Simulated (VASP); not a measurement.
## A VASP 6.6.1 single-point calculation on TlF

INCAR

```
ISMEAR = -1
LCHARG = .FALSE.
EDIFF = 1E-7
IBRION = -1
ISPIN = 2
GGA = PE
LREAL = .FALSE.
NBANDS = 17
ENCUT = 520
PREC = Accurate
LASPH = .TRUE.
SIGMA = 0.02
LWAVE = .FALSE.
MAGMOM = -3 3
ISIF = 2
NSW = 0
NELM = 120
```

KPOINTS

```
KPOINTS created by Atomic Simulation Environment
0
Gamma
8 8 8
0 0 0
```

POSCAR

```
Tl F
 1.0000000000000000
     0.0000000000000000    2.7563566042000001    2.8861810003000001
     2.7563566042000001    0.0000000000000000    2.8861810003000001
     2.7563566042000001    2.7563566042000001    0.0000000000000000
 Tl  F
   1   1
Cartesian
  0.0000000000000000  0.0000000000000000  0.0000000000000000
  2.7563566042000001  2.7563566042000001  2.8861810003000001
```

The recommended PBE PAW datasets give the neutral cell 20 valence electrons.

Command

```
mpirun -np 1 vasp_std
```

OSZICAR

```
N       E                     dE             d eps       ncg     rms          rms(c)
DAV:   1     0.105801955479E+03    0.10580E+03   -0.10922E+04  4212   0.108E+03
DAV:   2    -0.112557475140E+01   -0.10693E+03   -0.10396E+03  4565   0.263E+02
DAV:   3    -0.419991320612E+01   -0.30743E+01   -0.30672E+01  4963   0.408E+01
DAV:   4    -0.421433804887E+01   -0.14425E-01   -0.14424E-01  4993   0.308E+00
DAV:   5    -0.421445884672E+01   -0.12080E-03   -0.12080E-03  5093   0.282E-01    0.243E+01
DAV:   6    -0.717921294568E+01   -0.29648E+01   -0.46248E+00  4142   0.289E+01    0.689E+00
DAV:   7    -0.745433074239E+01   -0.27512E+00   -0.12778E+00  4103   0.768E+00    0.271E+00
DAV:   8    -0.744861498070E+01    0.57158E-02   -0.42999E-02  4253   0.151E+00    0.113E+00
DAV:   9    -0.743641865574E+01    0.12196E-01   -0.26860E-02  4243   0.139E+00    0.325E-01
DAV:  10    -0.743840166407E+01   -0.19830E-02   -0.51535E-03  4348   0.494E-01    0.128E-01
DAV:  11    -0.743866153668E+01   -0.25987E-03   -0.62976E-04  4683   0.171E-01    0.595E-02
DAV:  12    -0.743879582338E+01   -0.13429E-03   -0.13580E-04  4315   0.884E-02    0.332E-02
DAV:  13    -0.743880372787E+01   -0.79045E-05   -0.98736E-06  4863   0.248E-02    0.129E-02
DAV:  14    -0.743880357485E+01    0.15302E-06   -0.25188E-06  4273   0.121E-02    0.422E-03
DAV:  15    -0.743880402030E+01   -0.44544E-06   -0.75175E-07  4543   0.642E-03    0.141E-03
DAV:  16    -0.743880411287E+01   -0.92568E-07   -0.17512E-07  4418   0.311E-03
   1 F= -.74388041E+01 E0= -.74388041E+01  d E =-.809868E-13  mag=     0.0000
```

It converged. Results: pressure 1.6 GPa; magnetic moment of the cell 0.00 μB.

On sound settings PBE gives a gap of 2.08 eV on its mesh and a pressure of 1.6 GPa for the intended cell.

The run took about 76 s on one core of a shared host (Intel Xeon Platinum 8488C) and held 0.23 GiB at most.
